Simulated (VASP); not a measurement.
# Sr3SbN (Pm-3m) in VASP: further runs, part 2 of 2

VASP 6.6.1.

## 5. Single point, r2SCAN+D3(BJ)

This run uses another cell than the first one, of 26.54 Å³/atom.

The input, POSCAR:

```
Sr3SbN
1.0
    5.1009177530      0.0000000000      0.0000000000
    0.0000000000      5.1009177530      0.0000000000
    0.0000000000      0.0000000000      5.1009177530
Sr Sb N
3 1 1
Direct
    0.0000000000      0.5000000000      0.5000000000
    0.5000000000      0.5000000000      0.0000000000
    0.5000000000      0.0000000000      0.5000000000
    0.0000000000      0.0000000000      0.0000000000
    0.5000000000      0.5000000000      0.5000000000
```

The input, INCAR.step1:

```
PREC = Accurate ; ENCUT = 520
ISMEAR = -1 ; SIGMA = 0.1
LREAL = False ; LASPH = True
NELM = 100 ; NBANDS = 28
GGA = PE ; ALGO = Normal
EDIFF = 1E-4 ; LWAVE = True
LCHARG = False
```

The input, INCAR.step2:

```
PREC = Accurate ; ENCUT = 520
EDIFF = 1E-6 ; ISMEAR = -1
SIGMA = 0.1 ; LREAL = False
LASPH = True ; NELM = 100
ALGO = Normal ; ISIF = 2
LWAVE = False ; LCHARG = False
METAGGA = R2SCAN ; LMIXTAU = True
IVDW = 12 ; VDW_S6 = 1.0
VDW_S8 = 0.78981345 ; VDW_A1 = 0.49484001
VDW_A2 = 5.73083694 ; NBANDS = 28
ISTART = 1
```

The input, KPOINTS:

```
regular mesh
0
Gamma
  4 4 4
```

Potentials or basis: VASP PAW PBE potentials, release 64 (Sr_sv, Sb, N).

Started as:

```
cat potpaw_PBE.64/Sr_sv/POTCAR potpaw_PBE.64/Sb/POTCAR potpaw_PBE.64/N/POTCAR > POTCAR
cp INCAR.step1 INCAR
mpirun -np 1 vasp_std > vasp.out
cp INCAR.step2 INCAR
mpirun -np 1 vasp_std > vasp.out
```

OUTCAR:

```text
PREC = Accurate
   ENCUT = 520
   EDIFF = 1E-6
   ISMEAR = -1
   LREAL = False
   LASPH = True
   NELM = 100
   ISIF = 2
   METAGGA = R2SCAN
   IVDW = 12
   ISTART = 1
 IVDW          = 12

 ion  position               nearest neighbor table
   1  0.000  0.500  0.500-   5 2.55   5 2.55   4 3.61   2 3.61   2 3.61   4 3.61   3 3.61   4 3.61
                             4 3.61   2 3.61   3 3.61   3 3.61   2 3.61   3 3.61
   2  0.500  0.500  0.000-   5 2.55   5 2.55   4 3.61   1 3.61   1 3.61   3 3.61   3 3.61   3 3.61
                             4 3.61   3 3.61   1 3.61   4 3.61   1 3.61   4 3.61
   3  0.500  0.000  0.500-   5 2.55   5 2.55   4 3.61   1 3.61   2 3.61   4 3.61   1 3.61   2 3.61
                             2 3.61   2 3.61   1 3.61   4 3.61   4 3.61   1 3.61
   4  0.000  0.000  0.000-   1 3.61   2 3.61   3 3.61   1 3.61   3 3.61   1 3.61   2 3.61   1 3.61
                             2 3.61   3 3.61   3 3.61   2 3.61
   5  0.500  0.500  0.500-   1 2.55   2 2.55   3 2.55   2 2.55   3 2.55   1 2.55

  LATTYP: Found a simple cubic cell.
 ALAT       =     5.1009177530

  Lattice vectors:

 A1 = (   5.1009177530,   0.0000000000,   0.0000000000)
 A2 = (   0.0000000000,   5.1009177530,   0.0000000000)
 A3 = (   0.0000000000,   0.0000000000,   5.1009177530)

Analysis of symmetry for initial positions (statically):
=====================================================================
 Subroutine PRICEL returns:
 Original cell was already a primitive cell.

 Routine SETGRP: Setting up the symmetry group for a
 simple cubic supercell.

 Subroutine GETGRP returns: Found 48 space group operations
 (whereof 48 operations were pure point group operations)
 out of a pool of 48 trial point group operations.

The static configuration has the point symmetry O_h .

Analysis of symmetry for dynamics (positions and initial velocities):
=====================================================================
 Subroutine PRICEL returns:
 Original cell was already a primitive cell.

 Routine SETGRP: Setting up the symmetry group for a
 simple cubic supercell.

 Subroutine GETGRP returns: Found 48 space group operations
 (whereof 48 operations were pure point group operations)
 out of a pool of 48 trial point group operations.

The dynamic configuration has the point symmetry O_h .

 Subroutine INISYM returns: Found 48 space group operations
 (whereof 48 operations are pure point group operations),
 and found     1 'primitive' translations

----------------------------------------------------------------------------------------

                                     Primitive cell

  volume of cell :     132.7226

  direct lattice vectors                    reciprocal lattice vectors
     5.100917753  0.000000000  0.000000000     0.196043153  0.000000000  0.000000000
     0.000000000  5.100917753  0.000000000     0.000000000  0.196043153  0.000000000
     0.000000000  0.000000000  5.100917753     0.000000000  0.000000000  0.196043153

  length of vectors
     5.100917753  5.100917753  5.100917753     0.196043153  0.196043153  0.196043153

  position of ions in fractional coordinates (direct lattice)
     0.000000000  0.500000000  0.500000000
     0.500000000  0.500000000  0.000000000
     0.500000000  0.000000000  0.500000000
[... 39 lines left out ...]
  0.000000  0.000000  0.000000      1.000000
  0.250000  0.000000  0.000000      6.000000
  0.500000  0.000000  0.000000      3.000000
  0.250000  0.250000  0.000000     12.000000
  0.500000  0.250000  0.000000     12.000000
  0.500000  0.500000  0.000000      3.000000
  0.250000  0.250000  0.250000      8.000000
  0.500000  0.250000  0.250000     12.000000
  0.500000  0.500000  0.250000      6.000000
  0.500000  0.500000  0.500000      1.000000
   k-points           NKPTS =     10   k-points in BZ     NKDIM =     10   number of bands    NBANDS=     28
   number of dos      NEDOS =    301   number of ions     NIONS =      5
   total plane-waves  NPLWV =  64000
   dimension x,y,z NGX =    40 NGY =   40 NGZ =   40
   dimension x,y,z NGXF=    80 NGYF=   80 NGZF=   80
   ions per type =               3   1   1
   NGX,Y,Z   is equivalent  to a cutoff of  13.04, 13.04, 13.04 a.u.
   NGXF,Y,Z  is equivalent  to a cutoff of  26.07, 26.07, 26.07 a.u.
 SYSTEM =  unknown system
   PREC   = accura    normal or accurate (medium, high low for compatibility)
   ISTART =      1    job   : 0-new  1-cont  2-samecut
   ICHARG =      0    charge: 1-file 2-atom 10-const
   ISPIN  =      1    spin polarized calculation?
   LNONCOLLINEAR =      F non collinear calculations
   LSORBIT =      F    spin-orbit coupling
   LASPH  =      T    aspherical Exc in radial PAW
   ENCUT  =  520.0 eV  38.22 Ry    6.18 a.u.   9.48  9.48  9.48*2*pi/ulx,y,z
   NELM   =    100;   NELMIN=  2; NELMDL=  0     # of ELM steps
   EDIFF  = 0.1E-05   stopping-criterion for ELM
   LREAL  =      F    real-space projection
   EDIFFG = 0.1E-04   stopping-criterion for IOM
   NSW    =      0    number of steps for IOM
   IBRION =     -1    ionic relax: 0-MD 1-quasi-New 2-CG
   NFREE  =      0    steps in history (QN), initial steepest desc. (CG)
   ISIF   =      2    stress and relaxation
   ISYM   =      2    0-nonsym 1-usesym 2-fastsym
   POTIM  = 0.5000    time-step for ionic-motion
   TEBEG  =    0.0;   TEEND  =   0.0 temperature during run
   PSTRESS=    0.0 pullay stress
   NELECT =      40.0000    total number of electrons
   NUPDOWN=      -1.0000    fix difference up-down
   EMIN   =  10.00;   EMAX   =-10.00  energy-range for DOS
   EFERMI =   0.00;   METHOD = LEGACY
   ISMEAR =    -1;   SIGMA  =   0.10  broadening in eV -4-tet -1-fermi 0-gaus
   EFERMI_NEDOS =   21; number of points for ismear=-14 and -15
   IALGO  =     38    algorithm
   IMIX   =      4    mixing-type and parameters
     AMIX     =   0.40;   BMIX     =  1.00
     AMIX_MAG =   1.60;   BMIX_MAG =  1.00
  volume/ion in A,a.u.               =      26.54       179.13
  Fermi-wavevector in a.u.,A,eV,Ry     =   1.097606  2.074175 16.391471  1.204739
  Thomas-Fermi vector in A             =   2.233969
   LORBIT       =      0    0 simple, 1 ext, 2 COOP (PROOUT), +10 PAW based schemes
   METAGGA = R2SCAN    functional components
   LHFCALC =     F    Hartree Fock is set to
   AEXX    =    0.0000 exact exchange contribution
   IVDW    =    12    specifies the selected vdW correction
   LEPSILON=     F    determine dielectric tensor
   LRPA    =     F    only Hartree local field effects (RPA)
 non-spin polarized calculation
  energy-cutoff  :      520.00
  volume of cell :      132.72
 maximum number of plane-waves:      3585
 NGX is ok and might be reduce to    40
   NGX = 19   NGY = 19   NGZ = 19

 number of electron      39.9999999 magnetization

 Free energy of the ion-electron system (eV)
  ---------------------------------------------------
  ext. energy  EPLUGINS =         0.00000000
  ---------------------------------------------------
  free energy    TOTEN  =       -85.74210887 eV

  energy without entropy =      -85.73630567  energy(sigma->0) =      -85.73920727

 E-fermi :   4.2243     XC(G=0):  -9.7753

 val. band max:        3.9789976463   @ k =   0.0000   0.0000   0.0000
 cond. band min:       4.4147024074   @ k =   0.0000   0.0000   0.0000
 fundamental gap:      0.4357047611
 Fermi energy:         4.2242570397

 k-point     1 :       0.0000    0.0000    0.0000
  band No.  band energies     occupation
      1     -32.3776      2.00000
      2     -32.2456      2.00000
      3     -32.2456      2.00000
      4     -14.1510      2.00000
      5     -14.1510      2.00000
      6     -14.1510      2.00000
[... 299 lines left out ...]
     27       7.9262      0.00000
     28       9.4335      0.00000

------------------------ aborting loop because EDIFF is reached ----------------------------------------

 Edisp (eV)   -0.76652

 E8    (eV) :    -0.3171

  FORCE on cell =-STRESS in cart. coord.  units (eV):
  Direction    XX          YY          ZZ          XY          YZ          ZX
  --------------------------------------------------------------------------------------
  -------------------------------------------------------------------------------------
  Total       1.75110     1.75110     1.75110    -0.00000    -0.00000     0.00000
  in kB      21.13863    21.13863    21.13863    -0.00000    -0.00000     0.00000
  external pressure =       21.14 kB  Pullay stress =        0.00 kB

 VOLUME and BASIS-vectors are now :
 -----------------------------------------------------------------------------
  energy-cutoff  :      520.00
  volume of cell :      132.72
      direct lattice vectors                 reciprocal lattice vectors
     5.100917753  0.000000000  0.000000000     0.196043153  0.000000000  0.000000000
     0.000000000  5.100917753  0.000000000     0.000000000  0.196043153  0.000000000
     0.000000000  0.000000000  5.100917753     0.000000000  0.000000000  0.196043153

 POSITION                                       TOTAL-FORCE (eV/Angst)
 -----------------------------------------------------------------------------------
      0.00000      2.55046      2.55046         0.000000      0.000000      0.000000
      2.55046      2.55046      0.00000         0.000000      0.000000      0.000000
      2.55046      0.00000      2.55046         0.000000      0.000000      0.000000
      0.00000      0.00000      0.00000         0.000000      0.000000      0.000000
      2.55046      2.55046      2.55046         0.000000      0.000000      0.000000
 -----------------------------------------------------------------------------------
    total drift:                                0.000000     -0.000000     -0.000000

  FREE ENERGIE OF THE ION-ELECTRON SYSTEM (eV)
  ---------------------------------------------------
  free  energy   TOTEN  =       -86.5086278246 eV

  energy  without entropy=      -86.5028246320  energy(sigma->0) =      -86.50572623
```

Run time: 2.4 min. Hardware: 1 thread of Intel Xeon 8481C, shared host; peak memory 0.28 GiB.

What came out:

```
Free energy                : -86.5086 eV
Pressure                   : 2.1 GPa
Band gap on the k mesh     : 0.44 eV
Dispersion energy per atom : -0.153 eV
```

Levels at points of the mesh, in eV from the valence-band top:
```csv
k point,band 16,band 17,band 18,band 19,band 20,band 21,band 22,band 23,band 24,band 25
"(0.00, 0.00, 0.00)",-1.08,-1.08,0.00,0.00,0.00,0.44,0.44,1.57,1.57,1.57
"(0.50, 0.00, 0.00)",-1.82,-1.51,-1.51,-0.58,-0.58,1.71,2.28,2.66,3.33,3.44
"(0.50, 0.50, 0.00)",-2.88,-1.81,-1.69,-1.69,-0.88,2.66,3.32,3.32,3.44,3.44
"(0.50, 0.50, 0.50)",-2.50,-2.50,-1.79,-1.79,-1.79,2.23,2.23,2.23,3.94,3.94
```

Caveat: semilocal functionals underestimate gaps, and a narrow one can read as zero; the PAW data sets were made with another functional, which shifts forces and pressure a little; spin-orbit coupling is left out, which moves the levels of the heavy elements.

## 6. Single point, r2SCAN+D3(BJ)

This run uses another cell than the first one, of 28.79 Å³/atom.

Changes to POSCAR since step 5:

```diff
@@ -2,5 +2,5 @@
 1.0
-    5.1009177530      0.0000000000      0.0000000000
-    0.0000000000      5.1009177530      0.0000000000
-    0.0000000000      0.0000000000      5.1009177530
+    5.2407379752      0.0000000000      0.0000000000
+    0.0000000000      5.2407379752      0.0000000000
+    0.0000000000      0.0000000000      5.2407379752
 Sr Sb N
```

The input, INCAR.step1:

```
SYSTEM = Sr3SbN
PREC     = Accurate       ! precision mode
ENCUT    = 520            ! plane-wave cutoff, eV
ISMEAR   = -1             ! smearing method
SIGMA    = 0.1            ! smearing width, eV
LREAL    = .FALSE.        ! projectors in reciprocal space
LASPH    = .TRUE.         ! aspherical terms in the spheres
NELM     = 80             ! most SCF steps
NBANDS   = 28             ! bands
GGA      = PE             ! functional
ALGO     = Normal         ! electronic algorithm
EDIFF    = 1E-4           ! SCF threshold, eV
LWAVE    = .TRUE.         ! write WAVECAR
LCHARG   = .FALSE.        ! write CHGCAR
```

The input, INCAR.step2:

```
SYSTEM = Sr3SbN
PREC     = Accurate       ! precision mode
ENCUT    = 520            ! plane-wave cutoff, eV
EDIFF    = 1E-6           ! SCF threshold, eV
ISMEAR   = -1             ! smearing method
SIGMA    = 0.1            ! smearing width, eV
LREAL    = .FALSE.        ! projectors in reciprocal space
LASPH    = .TRUE.         ! aspherical terms in the spheres
NELM     = 80             ! most SCF steps
ALGO     = Normal         ! electronic algorithm
ISIF     = 2              ! what is computed and relaxed
LWAVE    = .FALSE.        ! write WAVECAR
LCHARG   = .TRUE.         ! write CHGCAR
METAGGA  = R2SCAN         ! meta-GGA
LMIXTAU  = .TRUE.       
IVDW     = 12             ! dispersion correction
VDW_S6   = 1.0          
VDW_S8   = 0.78981345   
VDW_A1   = 0.49484001   
VDW_A2   = 5.73083694   
LELF     = .TRUE.         ! ELF
LVHAR    = .TRUE.       
NBANDS   = 28             ! bands
ISTART   = 1
```

The input, KPOINTS:

```
Automatic mesh
0
G
  4 4 4
  0 0 0
```

Potentials or basis: VASP PAW PBE potentials, release 64 (Sr_sv, Sb, N).

Started as:

```
cat potpaw_PBE.64/Sr_sv/POTCAR potpaw_PBE.64/Sb/POTCAR potpaw_PBE.64/N/POTCAR > POTCAR
cp INCAR.step1 INCAR
mpirun -np 1 vasp_std > vasp.out
cp INCAR.step2 INCAR
mpirun -np 1 vasp_std > vasp.out
```

Wall time 91 s (1 thread of Intel Xeon 8481C, shared host); peak memory 0.28 GiB.

It converged, with:

* Free energy: -86.5024 eV
* Pressure: -2.1 GPa
* Band gap on the k mesh: 0.60 eV
* Dispersion energy per atom: -0.141 eV

Levels at points of the mesh, in eV from the valence-band top:
| k point | band 16 | band 17 | band 18 | band 19 | band 20 | band 21 | band 22 | band 23 | band 24 | band 25 |
| --- | --- | --- | --- | --- | --- | --- | --- | --- | --- | --- |
| (0.00, 0.00, 0.00) | -1.05 | -1.05 | 0.00 | 0.00 | 0.00 | 0.60 | 0.60 | 1.51 | 1.71 | 1.71 |
| (0.50, 0.00, 0.00) | -1.66 | -1.34 | -1.34 | -0.57 | -0.57 | 1.77 | 2.38 | 2.43 | 3.31 | 3.46 |
| (0.50, 0.50, 0.00) | -2.71 | -1.58 | -1.45 | -1.45 | -0.83 | 2.49 | 3.25 | 3.25 | 3.43 | 3.43 |
| (0.50, 0.50, 0.50) | -2.26 | -2.26 | -1.69 | -1.69 | -1.69 | 2.23 | 2.23 | 2.23 | 3.71 | 3.90 |

Caveat: semilocal functionals underestimate gaps, and a narrow one can read as zero; the PAW data sets were made with another functional, which shifts forces and pressure a little; spin-orbit coupling is left out, which moves the levels of the heavy elements.

## 7. Summary

| cell | gap on the mesh (eV) | pressure (GPa) |
| --- | --- | --- |
| a = 5.330 Å, 5 atoms | 0.69 | -4.1 |
| a = 5.286 Å, 5 atoms | 0.65 | -3.1 |
| a = 5.195 Å, 5 atoms | 0.55 | -0.9 |
| a = 5.101 Å, 5 atoms | 0.44 | 2.1 |
| a = 5.241 Å, 5 atoms | 0.60 | -2.1 |

Alike in all rows: task single point; level r2SCAN+D3(BJ); potentials or basis VASP PAW PBE potentials, release 64 (Sr_sv, Sb, N); no spin polarisation; k mesh 4 × 4 × 4; cutoff (eV) 520; smearing fermi-dirac 0.1 eV.

Caveats: semilocal functionals underestimate gaps, and a narrow one can read as zero; the PAW data sets were made with another functional, which shifts forces and pressure a little; spin-orbit coupling is left out, which moves the levels of the heavy elements; the cell stands under tension (at least some runs).

Absolute energies hang on the potentials; compare differences alone.
